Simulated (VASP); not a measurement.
# BaZrO3 (Pm-3m) in VASP: single point with PBE

Aim: the single point of BaZrO3 with PBE.

Program: VASP 6.6.1. These are calculated values, not measurements. Logs are shortened: lines on timing, memory, paths and dates and some standing lists are left out, and cuts for length are marked.

## (1) Starting point

It takes space group Pm-3m (No. 221, cubic). Conventional cell: a = 4.191 Å, b = 4.191 Å, c = 4.191 Å, α = 90.00°, β = 90.00°, γ = 90.00°. Around Ba (site symmetry m-3m) lie 12 O at 2.96 Å. Zr (site symmetry m-3m) has 6 O at 2.10 Å as nearest neighbours. O (site symmetry 4/mmm) has 2 Zr at 2.10 Å as nearest neighbours.

## (2) Single point, PBE

Contents of INCAR:

```
  ALGO = Normal
  EDIFF = 1E-6
  ENCUT = 520
  GGA = PE
  ISIF = 2
  ISMEAR = 0
  LASPH = True
  LCHARG = True
  LELF = True
  LREAL = False
  LUSENCCL = False
  LVHAR = True
  LWAVE = False
  NBANDS = 28
  NELM = 60
  PREC = Accurate
  SIGMA = 0.01
```

Contents of KPOINTS:

```
k-points
0
Gamma
  2 2 2
```

Contents of POSCAR:

```
BaZrO3
1.0
    4.1913400000      0.0000000000      0.0000000000
    0.0000000000      4.1913400000      0.0000000000
    0.0000000000      0.0000000000      4.1913400000
Ba Zr O
1 1 3
Direct
    0.0000000000      0.0000000000      0.0000000000
    0.5000000000      0.5000000000      0.5000000000
    0.0000000000      0.5000000000      0.5000000000
    0.5000000000      0.0000000000      0.5000000000
    0.5000000000      0.5000000000      0.0000000000
```

Potentials or basis: VASP PAW PBE potentials, release 64 (Ba_sv, Zr_sv, O).

On the command line:

```sh
> cat potpaw_PBE.64/Ba_sv/POTCAR potpaw_PBE.64/Zr_sv/POTCAR potpaw_PBE.64/O/POTCAR > POTCAR
> mpirun -np 1 vasp_std > vasp.out
```

OUTCAR:

```text
EDIFF = 1E-6
   ENCUT = 520
   GGA = PE
   ISIF = 2
   ISMEAR = 0
   LASPH = True
   LREAL = False
   NELM = 60
   PREC = Accurate

 ion  position               nearest neighbor table
   1  0.000  0.000  0.000-   3 2.96   4 2.96   5 2.96   3 2.96   4 2.96   3 2.96   5 2.96   3 2.96
                             4 2.96   5 2.96   4 2.96   5 2.96   2 3.63   2 3.63   2 3.63   2 3.63
   2  0.500  0.500  0.500-   3 2.10   4 2.10   5 2.10   5 2.10   4 2.10   3 2.10   1 3.63   1 3.63
                             1 3.63   1 3.63   1 3.63   1 3.63   1 3.63   1 3.63
   3  0.000  0.500  0.500-   2 2.10   2 2.10   1 2.96   1 2.96   1 2.96   1 2.96
   4  0.500  0.000  0.500-   2 2.10   2 2.10   1 2.96   1 2.96   1 2.96   1 2.96
   5  0.500  0.500  0.000-   2 2.10   2 2.10   1 2.96   1 2.96   1 2.96   1 2.96

  LATTYP: Found a simple cubic cell.
 ALAT       =     4.1913400000

  Lattice vectors:

 A1 = (   4.1913400000,   0.0000000000,   0.0000000000)
 A2 = (   0.0000000000,   4.1913400000,   0.0000000000)
 A3 = (   0.0000000000,   0.0000000000,   4.1913400000)

Analysis of symmetry for initial positions (statically):
=====================================================================
 Subroutine PRICEL returns:
 Original cell was already a primitive cell.

 Routine SETGRP: Setting up the symmetry group for a
 simple cubic supercell.

 Subroutine GETGRP returns: Found 48 space group operations
 (whereof 48 operations were pure point group operations)
 out of a pool of 48 trial point group operations.

The static configuration has the point symmetry O_h .

Analysis of symmetry for dynamics (positions and initial velocities):
=====================================================================
 Subroutine PRICEL returns:
 Original cell was already a primitive cell.

 Routine SETGRP: Setting up the symmetry group for a
 simple cubic supercell.

 Subroutine GETGRP returns: Found 48 space group operations
 (whereof 48 operations were pure point group operations)
 out of a pool of 48 trial point group operations.

The dynamic configuration has the point symmetry O_h .

 Subroutine INISYM returns: Found 48 space group operations
 (whereof 48 operations are pure point group operations),
 and found     1 'primitive' translations

----------------------------------------------------------------------------------------

                                     Primitive cell
[... 77 lines left out ...]
   LREAL  =      F    real-space projection
   EDIFFG = 0.1E-04   stopping-criterion for IOM
   NSW    =      0    number of steps for IOM
   IBRION =     -1    ionic relax: 0-MD 1-quasi-New 2-CG
   NFREE  =      0    steps in history (QN), initial steepest desc. (CG)
   ISIF   =      2    stress and relaxation
   ISYM   =      2    0-nonsym 1-usesym 2-fastsym
   POTIM  = 0.5000    time-step for ionic-motion
   TEBEG  =    0.0;   TEEND  =   0.0 temperature during run
   PSTRESS=    0.0 pullay stress
   NELECT =      40.0000    total number of electrons
   NUPDOWN=      -1.0000    fix difference up-down
   EMIN   =  10.00;   EMAX   =-10.00  energy-range for DOS
   EFERMI =   0.00;   METHOD = LEGACY
   ISMEAR =     0;   SIGMA  =   0.01  broadening in eV -4-tet -1-fermi 0-gaus
   EFERMI_NEDOS =   21; number of points for ismear=-14 and -15
   IALGO  =     38    algorithm
   IMIX   =      4    mixing-type and parameters
     AMIX     =   0.40;   BMIX     =  1.00
     AMIX_MAG =   1.60;   BMIX_MAG =  1.00
  volume/ion in A,a.u.               =      14.73        99.38
  Fermi-wavevector in a.u.,A,eV,Ry     =   1.335802  2.524299 24.277770  1.784366
  Thomas-Fermi vector in A             =   2.464478
   LORBIT       =      0    0 simple, 1 ext, 2 COOP (PROOUT), +10 PAW based schemes
   GGA     = PE    functional components
   LHFCALC =     F    Hartree Fock is set to
   AEXX    =    0.0000 exact exchange contribution
   IVDW    =     0    specifies the selected vdW correction
   LEPSILON=     F    determine dielectric tensor
   LRPA    =     F    only Hartree local field effects (RPA)
 non-spin polarized calculation
 Gauss-broadening in eV      SIGMA  =   0.01
  energy-cutoff  :      520.00
  volume of cell :       73.63
 maximum number of plane-waves:      2000
 NGX is ok and might be reduce to    32
   NGX = 15   NGY = 15   NGZ = 15

 number of electron      40.0000000 magnetization

 Free energy of the ion-electron system (eV)
  ---------------------------------------------------
  ext. energy  EPLUGINS =         0.00000000
  ---------------------------------------------------
  free energy    TOTEN  =       -41.03795683 eV

  energy without entropy =      -41.03795683  energy(sigma->0) =      -41.03795683

 E-fermi :   4.0690     XC(G=0): -10.7697

 val. band max:        3.8940813602   @ k =   0.5000   0.5000   0.5000
 cond. band min:       6.8794139040   @ k =   0.0000   0.0000   0.0000
 fundamental gap:      2.9853325438
 Fermi energy:         4.0689544391

 k-point     1 :       0.0000    0.0000    0.0000
  band No.  band energies     occupation
      1     -43.4556      2.00000
      2     -21.5940      2.00000
      3     -21.5940      2.00000
      4     -21.5940      2.00000
      5     -21.5016      2.00000
      6     -12.4909      2.00000
[... 113 lines left out ...]
     27      12.9596      0.00000
     28      12.9596      0.00000

------------------------ aborting loop because EDIFF is reached ----------------------------------------

  FORCE on cell =-STRESS in cart. coord.  units (eV):
  Direction    XX          YY          ZZ          XY          YZ          ZX
  --------------------------------------------------------------------------------------
  -------------------------------------------------------------------------------------
  Total        3.1604501      3.1604501      3.1604501     -0.0000000      0.0000000      0.0000000
  in kB       68.7702886     68.7702886     68.7702886     -0.0000000      0.0000000      0.0000000
  external PRESSURE =      68.7702886 kB  Pullay stress =       0.0000000 kB

 VOLUME and BASIS-vectors are now :
 -----------------------------------------------------------------------------
  energy-cutoff  :      520.00
  volume of cell :       73.63
      direct lattice vectors                 reciprocal lattice vectors
     4.191340000  0.000000000  0.000000000     0.238587182  0.000000000  0.000000000
     0.000000000  4.191340000  0.000000000     0.000000000  0.238587182  0.000000000
     0.000000000  0.000000000  4.191340000     0.000000000  0.000000000  0.238587182

 POSITION                                       TOTAL-FORCE (eV/Angst)
 -----------------------------------------------------------------------------------
      0.00000      0.00000      0.00000         0.000000      0.000000      0.000000
      2.09567      2.09567      2.09567         0.000000      0.000000      0.000000
      0.00000      2.09567      2.09567         0.000000      0.000000      0.000000
      2.09567      0.00000      2.09567         0.000000      0.000000      0.000000
      2.09567      2.09567      0.00000         0.000000      0.000000      0.000000
 -----------------------------------------------------------------------------------
    total drift:                                0.000000     -0.000000     -0.000000

  FREE ENERGIE OF THE ION-ELECTRON SYSTEM (eV)
  ---------------------------------------------------
  free  energy   TOTEN  =       -41.0379568303 eV

  energy  without entropy=      -41.0379568303  energy(sigma->0) =      -41.03795683
```

Run time: 13 s. Hardware: 1 × NVIDIA H100 80GB with 1 thread of Intel Xeon Platinum 8481C at 2.70GHz (Sapphire Rapids), shared host; peak memory 1.2 GiB.

Results:

```yaml
Free_energy: -41.0380 eV
Pressure: 6.9 GPa
Band_gap_on_the_k_mesh: 2.99 eV, indirect (least direct gap 3.22 eV)
```

Caveat: the k mesh is coarse (spacing up to 0.75 Å⁻¹), so the values aren't converged; spin-orbit coupling is left out, which moves the levels of the heavy elements.
